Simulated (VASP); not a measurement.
# MoPt (an interface model) in VASP: single point with PBEsol

Aim: the single point of MoPt (an interface model) with PBEsol.

Everything below comes from runs of VASP 6.6.1. Logs are shortened: lines on timing, memory, paths and dates and some standing lists are left out, and cuts for length are marked.

### Step 1. The cell of the first run

The cell holds layers of an interface, 8 atoms: a = 2.770 Å, b = 2.770 Å, c = 22.426 Å, α = 90.00°, β = 60.39°, γ = 120.00°.

### Step 2. Single point, PBEsol

Contents of INCAR:

```
SYSTEM = MoPt
PREC = Accurate
ENCUT = 520
EDIFF = 1E-6
ISMEAR = 0
SIGMA = 0.1
LREAL = .FALSE.
LASPH = .TRUE.
NELM = 100
ALGO = Normal
ISIF = 2
LWAVE = .FALSE.
LCHARG = .FALSE.
GGA = PS
NBANDS = 58
ISYM = 0
```

Contents of KPOINTS:

```
Automatic mesh
0
G
  15 15 2
  0 0 0
```

Contents of POSCAR:

```
MoPt
1.0
    2.7704872835      0.0000000000      0.0000000000
   -1.3852436417      2.3993123684      0.0000000000
   11.0819491340      6.3981663157     18.4163950138
Pt Mo
4 4
Direct
    0.5218681507      0.2609340754      0.0271497217
    0.5334392846      0.2667196423      0.1499801341
    0.5450104185      0.2725052092      0.2728105465
    0.5565815523      0.2782907762      0.3956409589
    0.5565815523      0.2782907762      0.5206409589
    0.5450104185      0.2725052092      0.6478105465
    0.5334392846      0.2667196423      0.7749801341
    0.5218681507      0.2609340754      0.9021497217
```

Potentials or basis: VASP PAW PBE potentials, release 64 (Pt, Mo_sv).

Launch:

```
$ cat potpaw_PBE.64/Pt/POTCAR potpaw_PBE.64/Mo_sv/POTCAR > POTCAR
$ mpirun -np 1 vasp_std > vasp.out
```

OUTCAR:

```text
SYSTEM = MoPt
   PREC = Accurate
   ENCUT = 520
   EDIFF = 1E-6
   ISMEAR = 0
   LREAL = .FALSE.
   LASPH = .TRUE.
   NELM = 100
   ISIF = 2
   GGA = PS
   ISYM = 0

 ion  position               nearest neighbor table
   1  0.522  0.261  0.027-   2 2.77   2 2.77   2 2.77   8 2.80   8 2.80   8 2.80
   2  0.533  0.267  0.150-   3 2.77   1 2.77   3 2.77   1 2.77   1 2.77   3 2.77
   3  0.545  0.273  0.273-   2 2.77   4 2.77   4 2.77   2 2.77   2 2.77   4 2.77
   4  0.557  0.278  0.396-   3 2.77   3 2.77   3 2.77   5 2.80   5 2.80   5 2.80
   5  0.557  0.278  0.521-   4 2.80   4 2.80   4 2.80   6 2.84   6 2.84   6 2.84
   6  0.545  0.273  0.648-   5 2.84   7 2.84   7 2.84   5 2.84   7 2.84   5 2.84
   7  0.533  0.267  0.775-   6 2.84   8 2.84   6 2.84   8 2.84   8 2.84   6 2.84
   8  0.522  0.261  0.902-   1 2.80   1 2.80   1 2.80   7 2.84   7 2.84   7 2.84

IMPORTANT INFORMATION: All symmetrisations will be switched off!
NOSYMM: (Re-)initialisation of all symmetry stuff for point group C_1.

----------------------------------------------------------------------------------------

                                     Primitive cell

  volume of cell :     122.4186

  direct lattice vectors                    reciprocal lattice vectors
     2.770487284  0.000000000  0.000000000     0.360947334  0.208393041 -0.289597032
    -1.385243642  2.399312368  0.000000000     0.000000000  0.416786081 -0.144798516
    11.081949134  6.398166316 18.416395014     0.000000000  0.000000000  0.054299443

  length of vectors
     2.770487284  2.770487283 22.425649023     0.507520520  0.441222447  0.054299443

  position of ions in fractional coordinates (direct lattice)
     0.521868151  0.260934075  0.027149722
     0.533439285  0.266719642  0.149980134
     0.545010418  0.272505209  0.272810546
     0.556581552  0.278290776  0.395640959
     0.556581552  0.278290776  0.520640959
     0.545010418  0.272505209  0.647810546
     0.533439285  0.266719642  0.774980134
     0.521868151  0.260934075  0.902149722

  ion indices of the primitive-cell ions
   primitive index   ion index
                 1           1
                 2           2
                 3           3
                 4           4
                 5           5
                 6           6
                 7           7
                 8           8

----------------------------------------------------------------------------------------

 KPOINTS: Automatic mesh

Automatic generation of k-mesh.
 Grid dimensions read from file:
 generate k-points for:   15   15    2

 Generating k-lattice:

  Cartesian coordinates                     Fractional coordinates (reciprocal lattice)
     0.024063156  0.013892869 -0.019306469     0.066666667  0.000000000  0.000000000
     0.000000000  0.027785739 -0.009653234     0.000000000  0.066666667  0.000000000
     0.000000000  0.000000000  0.027149722     0.000000000  0.000000000  0.500000000

  Length of vectors
     0.033834701  0.029414830  0.027149722

  Shift w.r.t. Gamma in fractional coordinates (k-lattice)
     0.000000000  0.000000000  0.000000000

 -----------------------------------------------------------------------------
|                                                                             |
|           W    W    AA    RRRRR   N    N  II  N    N   GGGG   !!!           |
|           W    W   A  A   R    R  NN   N  II  NN   N  G    G  !!!           |
|           W    W  A    A  R    R  N N  N  II  N N  N  G       !!!           |
|           W WW W  AAAAAA  RRRRR   N  N N  II  N  N N  G  GGG   !            |
|           WW  WW  A    A  R   R   N   NN  II  N   NN  G    G                |
|           W    W  A    A  R    R  N    N  II  N    N   GGGG   !!!           |
|                                                                             |
|     Your reciprocal lattice and k-lattice belong to different lattice       |
|     classes:                                                                |
|                                                                             |
|        The reciprocal lattice is rhombohedral (trigonal),                   |
|        whereas your k-lattice is base-centered monoclinic.                  |
|                                                                             |
|     Results are often still useful ...                                      |
|                                                                             |
 -----------------------------------------------------------------------------

 WARNING: IBZKPT: internal override: KBLOWUP is changed to .FALSE.
      ... skipping the blow-up phase ...

 Subroutine IBZKPT returns following result:
 ===========================================

 Found    226 irreducible k-points:

 Following reciprocal coordinates:
            Coordinates               Weight
  0.000000  0.000000  0.000000      1.000000
  0.066667  0.000000 -0.000000      2.000000
  0.133333  0.000000  0.000000      2.000000
  0.200000  0.000000  0.000000      2.000000
  0.266667  0.000000  0.000000      2.000000
  0.333333  0.000000  0.000000      2.000000
[... 16 lines left out ...]
 -0.066667  0.066667  0.000000      2.000000
  0.000000  0.133333 -0.000000      2.000000
 [... further k-points ...]
   k-points           NKPTS =    226   k-points in BZ     NKDIM =    226   number of bands    NBANDS=     58
   number of dos      NEDOS =    301   number of ions     NIONS =      8
   total plane-waves  NPLWV =  96768
   dimension x,y,z NGX =    24 NGY =   24 NGZ =  168
   dimension x,y,z NGXF=    48 NGYF=   48 NGZF=  336
   ions per type =               4   4
   NGX,Y,Z   is equivalent  to a cutoff of  14.40, 14.40, 12.45 a.u.
   NGXF,Y,Z  is equivalent  to a cutoff of  28.80, 28.80, 24.91 a.u.
 SYSTEM =  MoPt
   PREC   = accura    normal or accurate (medium, high low for compatibility)
   ISTART =      0    job   : 0-new  1-cont  2-samecut
   ICHARG =      2    charge: 1-file 2-atom 10-const
   ISPIN  =      1    spin polarized calculation?
   LNONCOLLINEAR =      F non collinear calculations
   LSORBIT =      F    spin-orbit coupling
   LASPH  =      T    aspherical Exc in radial PAW
   ENCUT  =  520.0 eV  38.22 Ry    6.18 a.u.   5.15  5.15 41.70*2*pi/ulx,y,z
   NELM   =    100;   NELMIN=  2; NELMDL= -5     # of ELM steps
   EDIFF  = 0.1E-05   stopping-criterion for ELM
   LREAL  =      F    real-space projection
   EDIFFG = 0.1E-04   stopping-criterion for IOM
   NSW    =      0    number of steps for IOM
   IBRION =     -1    ionic relax: 0-MD 1-quasi-New 2-CG
   NFREE  =      0    steps in history (QN), initial steepest desc. (CG)
   ISIF   =      2    stress and relaxation
   ISYM   =      0    0-nonsym 1-usesym 2-fastsym
   POTIM  = 0.5000    time-step for ionic-motion
   TEBEG  =    0.0;   TEEND  =   0.0 temperature during run
   PSTRESS=    0.0 pullay stress
   NELECT =      96.0000    total number of electrons
   NUPDOWN=      -1.0000    fix difference up-down
   EMIN   =  10.00;   EMAX   =-10.00  energy-range for DOS
   EFERMI =   0.00;   METHOD = LEGACY
   ISMEAR =     0;   SIGMA  =   0.10  broadening in eV -4-tet -1-fermi 0-gaus
   EFERMI_NEDOS =   21; number of points for ismear=-14 and -15
   IALGO  =     38    algorithm
   IMIX   =      4    mixing-type and parameters
     AMIX     =   0.40;   BMIX     =  1.00
     AMIX_MAG =   1.60;   BMIX_MAG =  1.00
  volume/ion in A,a.u.               =      15.30       103.27
  Fermi-wavevector in a.u.,A,eV,Ry     =   1.509672  2.852867 31.009185  2.279111
  Thomas-Fermi vector in A             =   2.619964
   LORBIT       =      0    0 simple, 1 ext, 2 COOP (PROOUT), +10 PAW based schemes
   GGA     = PS    functional components
   LHFCALC =     F    Hartree Fock is set to
   AEXX    =    0.0000 exact exchange contribution
   IVDW    =     0    specifies the selected vdW correction
   LEPSILON=     F    determine dielectric tensor
   LRPA    =     F    only Hartree local field effects (RPA)
 non-spin polarized calculation
 Gauss-broadening in eV      SIGMA  =   0.10
  energy-cutoff  :      520.00
  volume of cell :      122.42
 maximum number of plane-waves:      3320
 NGX is ok and might be reduce to    24
   NGX = 11   NGY = 11   NGZ = 83

 number of electron      96.0000002 magnetization

 Free energy of the ion-electron system (eV)
  ---------------------------------------------------
  ext. energy  EPLUGINS =         0.00000000
  ---------------------------------------------------
  free energy    TOTEN  =       -74.25487445 eV

  energy without entropy =      -74.20555537  energy(sigma->0) =      -74.23021491

 E-fermi :  11.7230     XC(G=0): -13.5907

 val. band max:       11.7212577899   @ k =   0.4667   0.3333   0.5000
 cond. band min:      11.7241603608   @ k =  -0.0667   0.4667  -0.0000
 fundamental gap:      0.0029025709
 Fermi energy:        11.7230168831

 k-point     1 :       0.0000    0.0000    0.0000
  band No.  band energies     occupation
      1     -49.1133      2.00000
      2     -49.1101      2.00000
      3     -48.8433      2.00000
      4     -48.7353      2.00000
      5     -23.6016      2.00000
      6     -23.4101      2.00000
[... 50 lines left out ...]
     57      13.6492      0.00000
     58      13.6497      0.00000

 k-point     2 :       0.0667    0.0000   -0.0000
  band No.  band energies     occupation
      1     -49.1047      2.00000
      2     -49.1016      2.00000
      3     -48.8345      2.00000
      4     -48.7285      2.00000
      5     -23.5849      2.00000
      6     -23.4007      2.00000
[... 50 lines left out ...]
     57      13.4156      0.00000
     58      13.4386      0.00000

 k-point     3 :       0.1333    0.0000    0.0000
  band No.  band energies     occupation
      1     -49.0803      2.00000
      2     -49.0777      2.00000
      3     -48.8094      2.00000
      4     -48.7091      2.00000
      5     -23.5375      2.00000
      6     -23.3754      2.00000
[... 1216 lines left out ...]
      3     -48.8345      2.00000
      4     -48.7285      2.00000
      5     -23.5850      2.00000
      6     -23.4007      2.00000
[... 50 lines left out ...]
     57      13.4365      0.00000
     58      13.4428      0.00000

 k-point    24 :       0.0000    0.1333   -0.0000
  band No.  band energies     occupation
      1     -49.0803      2.00000
      2     -49.0777      2.00000
      3     -48.8094      2.00000
      4     -48.7091      2.00000
      5     -23.5375      2.00000
      6     -23.3754      2.00000
[... 50 lines left out ...]
     57      13.1786      0.00000
     58      13.2913      0.00000

 [... further k-points ...]

------------------------ aborting loop because EDIFF is reached ----------------------------------------

  FORCE on cell =-STRESS in cart. coord.  units (eV):
  Direction    XX          YY          ZZ          XY          YZ          ZX
  --------------------------------------------------------------------------------------
  -------------------------------------------------------------------------------------
  Total       -1.7777495     -1.7984637      0.3869803      0.0178985     -0.0008991     -0.0015295
  in kB      -23.2666343    -23.5377361      5.0646785      0.2342499     -0.0117673     -0.0200176
  external PRESSURE =     -13.9132306 kB  Pullay stress =       0.0000000 kB

 VOLUME and BASIS-vectors are now :
 -----------------------------------------------------------------------------
  energy-cutoff  :      520.00
  volume of cell :      122.42
      direct lattice vectors                 reciprocal lattice vectors
     2.770487284  0.000000000  0.000000000     0.360947334  0.208393041 -0.289597032
    -1.385243642  2.399312368  0.000000000     0.000000000  0.416786081 -0.144798516
    11.081949134  6.398166316 18.416395014     0.000000000  0.000000000  0.054299443

 POSITION                                       TOTAL-FORCE (eV/Angst)
 -----------------------------------------------------------------------------------
      1.38524      0.79977      0.50000         0.002327      0.001343     -1.132007
      2.77049      1.59954      2.76209        -0.000994     -0.000574      0.180670
      4.15573      2.39931      5.02419         0.000979      0.000564     -0.180700
      5.54097      3.19908      7.28628        -0.002340     -0.001350      1.132073
      6.92622      3.99885      9.58833         0.001599      0.000924     -1.024065
      8.31146      4.79862     11.93033        -0.001478     -0.000853      0.188529
      9.69671      5.59840     14.27234         0.001485      0.000858     -0.188545
     11.08195      6.39817     16.61435        -0.001577     -0.000912      1.024045
 -----------------------------------------------------------------------------------
    total drift:                                0.000049      0.000028     -0.000029

  FREE ENERGIE OF THE ION-ELECTRON SYSTEM (eV)
  ---------------------------------------------------
  free  energy   TOTEN  =       -74.2548744503 eV

  energy  without entropy=      -74.2055553663  energy(sigma->0) =      -74.23021491
```

Wall time 64 min (1 thread of Intel Xeon Platinum 8259CL at 2.50GHz (Skylake/Cascade Lake), shared host); peak memory 1.2 GiB.

Results:

| Property | Result |
| --- | --- |
| Free energy | -74.2549 eV |
| Pressure | -1.4 GPa |
| Largest force | 1.132 eV/Å |
| Band gap on the k mesh | zero (band 48 reaches 12.77 eV, above the bottom of band 49 at 11.09 eV) |

Forces in eV/Å, atoms in the order of the input:
```
Pt   0.002  0.001 -1.132
Pt  -0.001 -0.001  0.181
Pt   0.001  0.001 -0.181
Pt  -0.002 -0.001  1.132
Mo   0.002  0.001 -1.024
Mo  -0.001 -0.001  0.189
Mo   0.001  0.001 -0.189
Mo  -0.002 -0.001  1.024
```

Stress tensor (GPa, compression positive):
```
-2.33  0.02  0.00
 0.02 -2.35  0.00
 0.00  0.00  0.51
```

Levels at points of the mesh, in eV from the Fermi level:
```
           k point  band 45  band 46  band 47  band 48  band 49  band 50  band 51  band 52
(0.00, 0.00, 0.00)    -1.10    -0.78    -0.78    -0.54    -0.54    -0.48    -0.48    -0.37
(0.00, 0.00, 0.50)    -0.74    -0.74    -0.66    -0.66    -0.48    -0.48    -0.45    -0.23
```

Caveat: the PAW data sets were made with another functional, which shifts forces and pressure a little; spin-orbit coupling is left out, which moves the levels of the heavy elements.
